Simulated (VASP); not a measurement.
# Mn3ZnN (Pm-3m) in VASP: notebook

Runs on Mn3ZnN. Level: PBEsol+U. Tasks: single point.

Program: VASP 6.6.1. These are calculated values, not measurements. Logs are shortened: lines on timing, memory, paths and dates and some standing lists are left out, and cuts for length are marked.

## Step 1: The cell of the first run

It takes space group Pm-3m (No. 221, cubic). The conventional cell has a = 3.902 Å, b = 3.902 Å, c = 3.902 Å, α = 90.00°, β = 90.00°, γ = 90.00°. Within 2.6 Å of Mn (site symmetry 4/mmm) lie 2 N at 1.95 Å. Within 3.6 Å of Zn (site symmetry m-3m) lie 12 Mn at 2.76 Å and 8 N at 3.38 Å. N (site symmetry m-3m) has 6 Mn at 1.95 Å within 2.6 Å.

## Step 2: Single point, PBEsol+U, collinear spin, ferromagnetic start

Input file INCAR:

```
ALGO = Normal
EDIFF = 1E-6
ENCUT = 520
GGA = PS
ISIF = 2
ISMEAR = -1
ISPIN = 2
LASPH = T
LCHARG = F
LDAU = T
LDAUJ = 0 0 0
LDAUL = -1 2 -1
LDAUPRINT = 1
LDAUTYPE = 2
LDAUU = 0 1 0
LMAXMIX = 4
LORBIT = 11
LREAL = F
LWAVE = F
MAGMOM = 4 4 4 0 0
NBANDS = 40
NELM = 150
PREC = Accurate
SIGMA = 0.1
```

Input file KPOINTS:

```
k-points
0
Gamma
  4 4 4
```

Input file POSCAR:

```
Mn3ZnN
1.0
    3.9020000000      0.0000000000      0.0000000000
    0.0000000000      3.9020000000      0.0000000000
    0.0000000000      0.0000000000      3.9020000000
Mn Zn N
3 1 1
Direct
    0.0000000000      0.5000000000      0.5000000000
    0.5000000000      0.0000000000      0.5000000000
    0.5000000000      0.5000000000      0.0000000000
    0.0000000000      0.0000000000      0.0000000000
    0.5000000000      0.5000000000      0.5000000000
```

Potentials or basis: VASP PAW PBE potentials, release 64 (Mn_pv, Zn, N).

Run with:

```bash
cat potpaw_PBE.64/Mn_pv/POTCAR potpaw_PBE.64/Zn/POTCAR potpaw_PBE.64/N/POTCAR > POTCAR
mpirun -np 1 vasp_std > vasp.out
```

OUTCAR:

```text
EDIFF = 1E-6
   ENCUT = 520
   GGA = PS
   ISIF = 2
   ISMEAR = -1
   ISPIN = 2
   LASPH = T
   LORBIT = 11
   LREAL = F
   NELM = 150
   PREC = Accurate

 ion  position               nearest neighbor table
   1  0.000  0.500  0.500-   5 1.95   5 1.95   4 2.76   2 2.76   3 2.76   4 2.76   2 2.76   4 2.76
                             4 2.76   2 2.76   3 2.76   3 2.76   3 2.76   2 2.76
   2  0.500  0.000  0.500-   5 1.95   5 1.95   4 2.76   1 2.76   3 2.76   4 2.76   1 2.76   3 2.76
                             3 2.76   3 2.76   1 2.76   4 2.76   4 2.76   1 2.76
   3  0.500  0.500  0.000-   5 1.95   5 1.95   4 2.76   1 2.76   1 2.76   2 2.76   2 2.76   2 2.76
                             4 2.76   2 2.76   1 2.76   4 2.76   1 2.76   4 2.76
   4  0.000  0.000  0.000-   1 2.76   2 2.76   3 2.76   1 2.76   2 2.76   1 2.76   3 2.76   1 2.76
                             2 2.76   3 2.76   2 2.76   3 2.76
   5  0.500  0.500  0.500-   1 1.95   2 1.95   3 1.95   3 1.95   2 1.95   1 1.95

  LATTYP: Found a simple cubic cell.
 ALAT       =     3.9020000000

  Lattice vectors:

 A1 = (   3.9020000000,   0.0000000000,   0.0000000000)
 A2 = (   0.0000000000,   3.9020000000,   0.0000000000)
 A3 = (   0.0000000000,   0.0000000000,   3.9020000000)

Analysis of symmetry for initial positions (statically):
=====================================================================
 Subroutine PRICEL returns:
 Original cell was already a primitive cell.

 Routine SETGRP: Setting up the symmetry group for a
 simple cubic supercell.

 Subroutine GETGRP returns: Found 48 space group operations
 (whereof 48 operations were pure point group operations)
 out of a pool of 48 trial point group operations.

The static configuration has the point symmetry O_h .

Analysis of symmetry for dynamics (positions and initial velocities):
=====================================================================
 Subroutine PRICEL returns:
 Original cell was already a primitive cell.

 Routine SETGRP: Setting up the symmetry group for a
 simple cubic supercell.

 Subroutine GETGRP returns: Found 48 space group operations
 (whereof 48 operations were pure point group operations)
 out of a pool of 48 trial point group operations.

The dynamic configuration has the point symmetry O_h .

[... 176 lines left out ...]
  o =  0.9781  v =  0.0000  0.0000  0.0000  0.0000  0.0000  0.0000 -0.0000 -0.0000  0.0000  1.0000      0.0000  0.0000  0.0000  0.0000  0.0000  0.0000  0.0000  0.0000  0.0000  0.0000
  o =  0.9800  v =  0.0000 -0.0000 -1.0000 -0.0000 -0.0000  0.0000  0.0000  0.0000  0.0000  0.0000      0.0000  0.0000  0.0000  0.0000  0.0000  0.0000  0.0000  0.0000  0.0000  0.0000
  o =  0.9800  v =  0.0000  0.0000 -0.0000  0.0000  1.0000  0.0000  0.0000  0.0000  0.0000  0.0000      0.0000  0.0000  0.0000  0.0000  0.0000  0.0000  0.0000  0.0000  0.0000  0.0000

 number of electron      55.9999872 magnetization       7.2178248

 Free energy of the ion-electron system (eV)
  ---------------------------------------------------
  ext. energy  EPLUGINS =         0.00000000
  ---------------------------------------------------
  free energy    TOTEN  =       -40.14924483 eV

  energy without entropy =      -39.95202815  energy(sigma->0) =      -40.05063649

 E-fermi :   7.1741     XC(G=0): -12.7411

 val. band max:        7.1686657382   @ k =   0.5000   0.5000   0.2500
 cond. band min:       7.2359347753   @ k =   0.2500   0.2500   0.0000
 fundamental gap:      0.0672690371
 Fermi energy:         7.1741415469

 spin component 1

 k-point     1 :       0.0000    0.0000    0.0000
  band No.  band energies     occupation
      1     -42.0984      1.00000
      2     -42.0984      1.00000
      3     -42.0984      1.00000
      4     -41.8650      1.00000
      5     -41.8650      1.00000
      6     -41.8650      1.00000
[... 419 lines left out ...]
     39      15.4666      0.00000
     40      15.4666      0.00000
 Fermi energy:         7.1741415469

 spin component 2

 k-point     1 :       0.0000    0.0000    0.0000
  band No.  band energies     occupation
      1     -39.7562      1.00000
      2     -39.7562      1.00000
      3     -39.7562      1.00000
      4     -39.1441      1.00000
      5     -39.1441      1.00000
      6     -39.1441      1.00000
[... 419 lines left out ...]
     39      16.3028      0.00000
     40      16.3028      0.00000

------------------------ aborting loop because EDIFF is reached ----------------------------------------

  FORCE on cell =-STRESS in cart. coord.  units (eV):
  Direction    XX          YY          ZZ          XY          YZ          ZX
  --------------------------------------------------------------------------------------
  -------------------------------------------------------------------------------------
  Total       -5.1213888     -5.1213888     -5.1213888     -0.0000000      0.0000000     -0.0000000
  in kB     -138.1136287   -138.1136287   -138.1136287     -0.0000000      0.0000000     -0.0000000
  external PRESSURE =    -138.1136287 kB  Pullay stress =       0.0000000 kB

 VOLUME and BASIS-vectors are now :
 -----------------------------------------------------------------------------
  energy-cutoff  :      520.00
  volume of cell :       59.41
      direct lattice vectors                 reciprocal lattice vectors
     3.902000000  0.000000000  0.000000000     0.256278831  0.000000000  0.000000000
     0.000000000  3.902000000  0.000000000     0.000000000  0.256278831  0.000000000
     0.000000000  0.000000000  3.902000000     0.000000000  0.000000000  0.256278831

 POSITION                                       TOTAL-FORCE (eV/Angst)
 -----------------------------------------------------------------------------------
      0.00000      1.95100      1.95100         0.000000      0.000000      0.000000
      1.95100      0.00000      1.95100         0.000000      0.000000      0.000000
      1.95100      1.95100      0.00000         0.000000      0.000000      0.000000
      0.00000      0.00000      0.00000         0.000000      0.000000      0.000000
      1.95100      1.95100      1.95100         0.000000      0.000000      0.000000
 -----------------------------------------------------------------------------------
    total drift:                                0.000000      0.000000     -0.000000

  FREE ENERGIE OF THE ION-ELECTRON SYSTEM (eV)
  ---------------------------------------------------
  free  energy   TOTEN  =       -40.1492448275 eV

  energy  without entropy=      -39.9520281523  energy(sigma->0) =      -40.05063649

 total charge

# of ion       s       p       d       tot
------------------------------------------
    1        0.291   6.308   5.142  11.741
    2        0.291   6.308   5.142  11.741
    3        0.291   6.308   5.142  11.741
    4        0.590   0.502   9.738  10.830
    5        1.237   2.493   0.000   3.730
--------------------------------------------------
tot          2.701  21.919  25.164  49.785

 magnetization (x)

# of ion       s       p       d       tot
------------------------------------------
    1        0.005   0.008   2.431   2.445
    2        0.005   0.008   2.431   2.445
    3        0.005   0.008   2.431   2.445
    4       -0.042  -0.075   0.030  -0.087
    5       -0.012  -0.100   0.000  -0.112
--------------------------------------------------
tot         -0.039  -0.150   7.324   7.135
```

stdout:

```text
POSCAR found type information on POSCAR MnZnN
 POSCAR found :  3 types and       5 ions
 scaLAPACK will be used
 -----------------------------------------------------------------------------
|                                                                             |
|                                                                             |
|     You enforced a specific xc type in the INCAR file but a different       |
|     I HOPE YOU KNOW WHAT YOU ARE DOING!                                     |
|                                                                             |
 -----------------------------------------------------------------------------

 LDA part: xc-table for (Slater+PW92), standard interpolation
 POSCAR, INCAR and KPOINTS ok, starting setup
 FFT: planning ... GRIDC
 FFT: planning ... GRID_SOFT
 FFT: planning ... GRID
 WAVECAR not read
 entering main loop
```

Wall time 47 s (1 thread of Intel Xeon Platinum 8259CL at 2.50GHz (Skylake/Cascade Lake), shared host); peak memory 0.2 GiB.

Results:

```yaml
Free_energy: -40.1492 eV
Pressure: -13.8 GPa
Net_moment: 7.22 μB per cell
Site_moments: Mn +2.44; Zn -0.09; N -0.11 μB
Valence_electrons_inside_the_program's_atomic_spheres: Mn 11.74; Zn 10.83; N 3.73
```

Levels at points of the mesh, in eV from the Fermi level:
Spin up:
| k point | band 29 | band 30 | band 31 | band 32 | band 33 | band 34 |
| --- | --- | --- | --- | --- | --- | --- |
| (0.00, 0.00, 0.00) | -1.23 | -0.28 | -0.22 | -0.22 | -0.22 | 1.97 |
| (0.50, 0.00, 0.00) | -1.30 | -0.95 | -0.26 | -0.26 | -0.22 | 2.12 |
| (0.50, 0.50, 0.00) | -1.16 | -1.08 | -0.40 | 0.29 | 0.29 | 0.42 |
| (0.50, 0.50, 0.50) | -1.07 | -1.07 | -0.36 | -0.36 | -0.36 | 1.75 |
Spin down:
| k point | band 20 | band 21 | band 22 | band 23 | band 24 | band 25 | band 26 | band 27 | band 28 | band 29 |
| --- | --- | --- | --- | --- | --- | --- | --- | --- | --- | --- |
| (0.00, 0.00, 0.00) | -1.68 | -1.68 | -1.68 | -1.28 | -1.28 | 0.97 | 0.97 | 1.19 | 1.19 | 1.19 |
| (0.50, 0.00, 0.00) | -3.86 | -1.51 | -1.46 | -1.46 | -0.24 | 0.32 | 0.88 | 0.88 | 0.95 | 0.95 |
| (0.50, 0.50, 0.00) | -2.49 | -2.49 | -1.13 | -0.32 | -0.32 | -0.06 | -0.06 | 0.73 | 0.90 | 1.06 |
| (0.50, 0.50, 0.50) | -1.25 | -1.25 | -1.25 | -0.30 | -0.30 | -0.30 | -0.01 | -0.01 | -0.01 | 1.58 |

Eigenvalues of the final occupation matrices:
```csv
site,spin,trace,eigenvalues
site 4 d,1,4.89,0.98 0.98 0.98 0.98 0.98
site 4 d,2,4.86,0.97 0.97 0.97 0.98 0.98
```

Caveat: the k points lie up to 0.40 Å⁻¹ apart; the PAW data sets were made with another functional, which shifts forces and pressure a little; only a ferromagnetic start was run, and an antiferromagnetic order may lie lower in energy. The state reached can hang on the start; a lower one may exist.

## Step 3: Single point, PBEsol+U, collinear spin, ferromagnetic start

Input file INCAR:

```
PREC = Accurate
ENCUT = 520
EDIFF = 1E-7
ISMEAR = -1
SIGMA = 0.1
LREAL = False
LASPH = True
NELM = 150
ALGO = Normal
ISIF = 2
LWAVE = False
LCHARG = False
ISPIN = 2
MAGMOM = 4 4 4 0 0
LORBIT = 11
LMAXMIX = 4
LDAU = True
LDAUTYPE = 2
LDAUL = -1 2 -1
LDAUU = 0 3 0
LDAUJ = 0 0 0
LDAUPRINT = 1
GGA = PS
NBANDS = 40
```

Input file KPOINTS:

```
Automatic mesh
0
Gamma
  4 4 4
```

POSCAR is that of step 2.

Potentials or basis: VASP PAW PBE potentials, release 64 (Mn_pv, Zn, N).

Run with:

```bash
cat potpaw_PBE.64/Mn_pv/POTCAR potpaw_PBE.64/Zn/POTCAR potpaw_PBE.64/N/POTCAR > POTCAR
mpirun -np 1 vasp_std > vasp.out
```

Wall time 50 s (1 thread of Intel Xeon Platinum 8259CL at 2.50GHz (Skylake/Cascade Lake), shared host); peak memory 0.2 GiB.

It converged, with:

```
Free energy                                           : -39.9278 eV
Pressure                                              : -14.5 GPa
Net moment                                            : 7.11 μB per cell
Site moments                                          : Mn +2.41; Zn -0.09; N -0.12 μB
Valence electrons inside the program's atomic spheres : Mn 11.74; Zn 10.86; N 3.73
```

Levels at points of the mesh, in eV from the Fermi level:
Spin up:
```
           k point  band 28  band 29  band 30  band 31  band 32  band 33  band 34  band 35
(0.00, 0.00, 0.00)    -1.21    -1.21    -0.26    -0.20    -0.20    -0.20     1.99     3.20
(0.50, 0.00, 0.00)    -1.38    -1.28    -0.93    -0.24    -0.24    -0.20     2.14     2.56
(0.50, 0.50, 0.00)    -1.18    -1.16    -1.06    -0.40     0.31     0.31     0.44     3.85
(0.50, 0.50, 0.50)    -1.39    -1.06    -1.06    -0.33    -0.33    -0.33     1.75     1.75
```
Spin down:
```tsv
k point	band 22	band 23	band 24	band 25	band 26	band 27
(0.00, 0.00, 0.00)	-1.70	-1.33	-1.33	0.96	0.96	1.17
(0.50, 0.00, 0.00)	-1.45	-1.45	-0.28	0.32	0.85	0.87
(0.50, 0.50, 0.00)	-1.11	-0.34	-0.34	-0.06	-0.06	0.70
(0.50, 0.50, 0.50)	-1.21	-0.33	-0.33	-0.33	-0.02	-0.02
```

Eigenvalues of the final occupation matrices:
| site | spin | trace | eigenvalues |
| --- | --- | --- | --- |
| site 4 d | 1 | 4.91 | 0.98 0.98 0.98 0.98 0.98 |
| site 4 d | 2 | 4.88 | 0.97 0.97 0.97 0.98 0.98 |

Caveat: the k points lie up to 0.40 Å⁻¹ apart; the PAW data sets were made with another functional, which shifts forces and pressure a little; only a ferromagnetic start was run, and an antiferromagnetic order may lie lower in energy.

## Step 4: Single point, PBEsol+U, collinear spin, ferromagnetic start

Input file INCAR:

```
SYSTEM = Mn3ZnN
ALGO = Normal
EDIFF = 1E-6
ENCUT = 520
GGA = PS
ISIF = 2
ISMEAR = -1
ISPIN = 2
LASPH = .TRUE.
LCHARG = .TRUE.
LDAU = .TRUE.
LDAUJ = 0 0 0
LDAUL = -1 2 -1
LDAUPRINT = 1
LDAUTYPE = 2
LDAUU = 0 5 0
LELF = .TRUE.
LMAXMIX = 4
LORBIT = 11
LREAL = .FALSE.
LVHAR = .TRUE.
LWAVE = .FALSE.
MAGMOM = 4 4 4 0 0
NBANDS = 40
NELM = 150
PREC = Accurate
SIGMA = 0.1
```

Input file KPOINTS:

```
k-points
0
G
  4 4 4
  0 0 0
```

POSCAR is that of step 3.

Run with:

```bash
cat potpaw_PBE.64/Mn_pv/POTCAR potpaw_PBE.64/Zn/POTCAR potpaw_PBE.64/N/POTCAR > POTCAR
mpirun -np 1 vasp_std > vasp.out
```

Wall time 53 s (1 thread of Intel Xeon Platinum 8259CL at 2.50GHz (Skylake/Cascade Lake), shared host); peak memory 0.2 GiB.

Results (log left out):

```yaml
Free_energy: -39.7424 eV
Pressure: -15.2 GPa
Net_moment: 7.01 μB per cell
Site_moments: Mn +2.38; Zn -0.09; N -0.12 μB
Valence_electrons_inside_the_program's_atomic_spheres: Mn 11.74; Zn 10.88; N 3.73
```

Levels at points of the mesh, in eV from the Fermi level:
Spin up:
```csv
k point,band 27,band 28,band 29,band 30,band 31,band 32,band 33,band 34,band 35,band 36
"(0.00, 0.00, 0.00)",-1.33,-1.20,-1.20,-0.24,-0.18,-0.18,-0.18,2.02,3.24,3.24
"(0.50, 0.00, 0.00)",-1.36,-1.36,-1.26,-0.91,-0.22,-0.22,-0.18,2.16,2.59,5.24
"(0.50, 0.50, 0.00)",-1.40,-1.17,-1.16,-1.04,-0.39,0.34,0.34,0.46,3.82,4.37
"(0.50, 0.50, 0.50)",-1.35,-1.35,-1.05,-1.05,-0.31,-0.31,-0.31,1.76,1.76,1.76
```
Spin down:
```
           k point  band 20  band 21  band 22  band 23  band 24  band 25  band 26  band 27  band 28  band 29
(0.00, 0.00, 0.00)    -1.72    -1.72    -1.72    -1.38    -1.38     0.95     0.95     1.15     1.15     1.15
(0.50, 0.00, 0.00)    -3.80    -1.52    -1.44    -1.44    -0.31     0.32     0.82     0.87     0.95     0.95
(0.50, 0.50, 0.00)    -2.44    -2.44    -1.09    -0.36    -0.36    -0.07    -0.07     0.66     0.89     1.03
(0.50, 0.50, 0.50)    -1.17    -1.17    -1.17    -0.36    -0.36    -0.36    -0.03    -0.03    -0.03     1.56
```

Eigenvalues of the final occupation matrices:
| site | spin | trace | eigenvalues |
| --- | --- | --- | --- |
| site 4 d | 1 | 4.93 | 0.98 0.98 0.98 0.99 0.99 |
| site 4 d | 2 | 4.90 | 0.98 0.98 0.98 0.99 0.99 |

Caveat: the k points lie up to 0.40 Å⁻¹ apart; the PAW data sets were made with another functional, which shifts forces and pressure a little; only a ferromagnetic start was run, and an antiferromagnetic order may lie lower in energy. The state reached can hang on the start; a lower one may exist.

## Step 5: Single point, PBEsol+U, collinear spin, ferromagnetic start

Input file INCAR:

```
  ALGO = Normal
  EDIFF = 1E-6
  ENCUT = 520
  GGA = PS
  ISIF = 2
  ISMEAR = -1
  ISPIN = 2
  LASPH = T
  LCHARG = T
  LDAU = T
  LDAUJ = 0 0 0
  LDAUL = -1 2 -1
  LDAUPRINT = 1
  LDAUTYPE = 2
  LDAUU = 0 7 0
  LELF = T
  LMAXMIX = 4
  LORBIT = 11
  LREAL = F
  LVHAR = T
  LWAVE = F
  MAGMOM = 4 4 4 0 0
  NBANDS = 40
  NELM = 150
  PREC = Accurate
  SIGMA = 0.1
```

Input file KPOINTS:

```
k-points
0
Gamma
  4 4 4
```

POSCAR is that of step 4.

Run with:

```bash
cat potpaw_PBE.64/Mn_pv/POTCAR potpaw_PBE.64/Zn/POTCAR potpaw_PBE.64/N/POTCAR > POTCAR
mpirun -np 1 vasp_std > vasp.out
```

It took 52 s on 1 thread of Intel Xeon Platinum 8259CL at 2.50GHz (Skylake/Cascade Lake), shared host; peak memory 0.2 GiB.

The run converged. Its results:

```yaml
Free_energy: -39.5933 eV
Pressure: -16.0 GPa
Net_moment: 6.92 μB per cell
Site_moments: Mn +2.35; Zn -0.09; N -0.12 μB
Valence_electrons_inside_the_program's_atomic_spheres: Mn 11.74; Zn 10.91; N 3.73
```

Levels at points of the mesh, in eV from the Fermi level:
Spin up:
| k point | band 27 | band 28 | band 29 | band 30 | band 31 | band 32 | band 33 | band 34 | band 35 | band 36 |
| --- | --- | --- | --- | --- | --- | --- | --- | --- | --- | --- |
| (0.00, 0.00, 0.00) | -1.33 | -1.18 | -1.18 | -0.22 | -0.15 | -0.15 | -0.15 | 2.04 | 3.29 | 3.29 |
| (0.50, 0.00, 0.00) | -1.34 | -1.34 | -1.24 | -0.89 | -0.20 | -0.20 | -0.15 | 2.18 | 2.61 | 5.28 |
| (0.50, 0.50, 0.00) | -1.38 | -1.17 | -1.14 | -1.02 | -0.39 | 0.36 | 0.36 | 0.47 | 3.78 | 4.39 |
| (0.50, 0.50, 0.50) | -1.30 | -1.30 | -1.04 | -1.04 | -0.29 | -0.29 | -0.29 | 1.77 | 1.77 | 1.77 |
Spin down:
| k point | band 21 | band 22 | band 23 | band 24 | band 25 | band 26 | band 27 | band 28 |
| --- | --- | --- | --- | --- | --- | --- | --- | --- |
| (0.00, 0.00, 0.00) | -1.74 | -1.74 | -1.42 | -1.42 | 0.94 | 0.94 | 1.13 | 1.13 |
| (0.50, 0.00, 0.00) | -1.53 | -1.42 | -1.42 | -0.34 | 0.32 | 0.80 | 0.86 | 0.94 |
| (0.50, 0.50, 0.00) | -2.42 | -1.08 | -0.38 | -0.38 | -0.07 | -0.07 | 0.63 | 0.88 |
| (0.50, 0.50, 0.50) | -1.13 | -1.13 | -0.40 | -0.40 | -0.40 | -0.03 | -0.03 | -0.03 |

Eigenvalues of the final occupation matrices:
```tsv
site	spin	trace	eigenvalues
site 4 d	1	4.94	0.99 0.99 0.99 0.99 0.99
site 4 d	2	4.92	0.98 0.98 0.98 0.99 0.99
```

Caveat: the k points lie up to 0.40 Å⁻¹ apart; the PAW data sets were made with another functional, which shifts forces and pressure a little; only a ferromagnetic start was run, and an antiferromagnetic order may lie lower in energy. The state reached can hang on the start; a lower one may exist.

## Step 6: Summary

| U | gap on the mesh (eV) | pressure (GPa) | moment (μB) |
| --- | --- | --- | --- |
| Zn d U = 1.0 eV | none | -13.8 | 7.22 |
| Zn d U = 3.0 eV | none | -14.5 | 7.11 |
| Zn d U = 5.0 eV | none | -15.2 | 7.01 |
| Zn d U = 7.0 eV | none | -16.0 | 6.92 |

Alike in all rows: task single point; level PBEsol+U; potentials or basis VASP PAW PBE potentials, release 64 (Mn_pv, Zn, N); spin collinear, ferromagnetic start; cell as given; k mesh 4 × 4 × 4; cutoff (eV) 520; smearing fermi-dirac 0.1 eV.

Caveats: all runs use coarse meshes; the PAW data sets were made with another functional, which shifts forces and pressure a little; only a ferromagnetic start was run, and an antiferromagnetic order may lie lower in energy.

Total energies depend on the potentials used, so only differences within one code and one set of settings carry meaning.
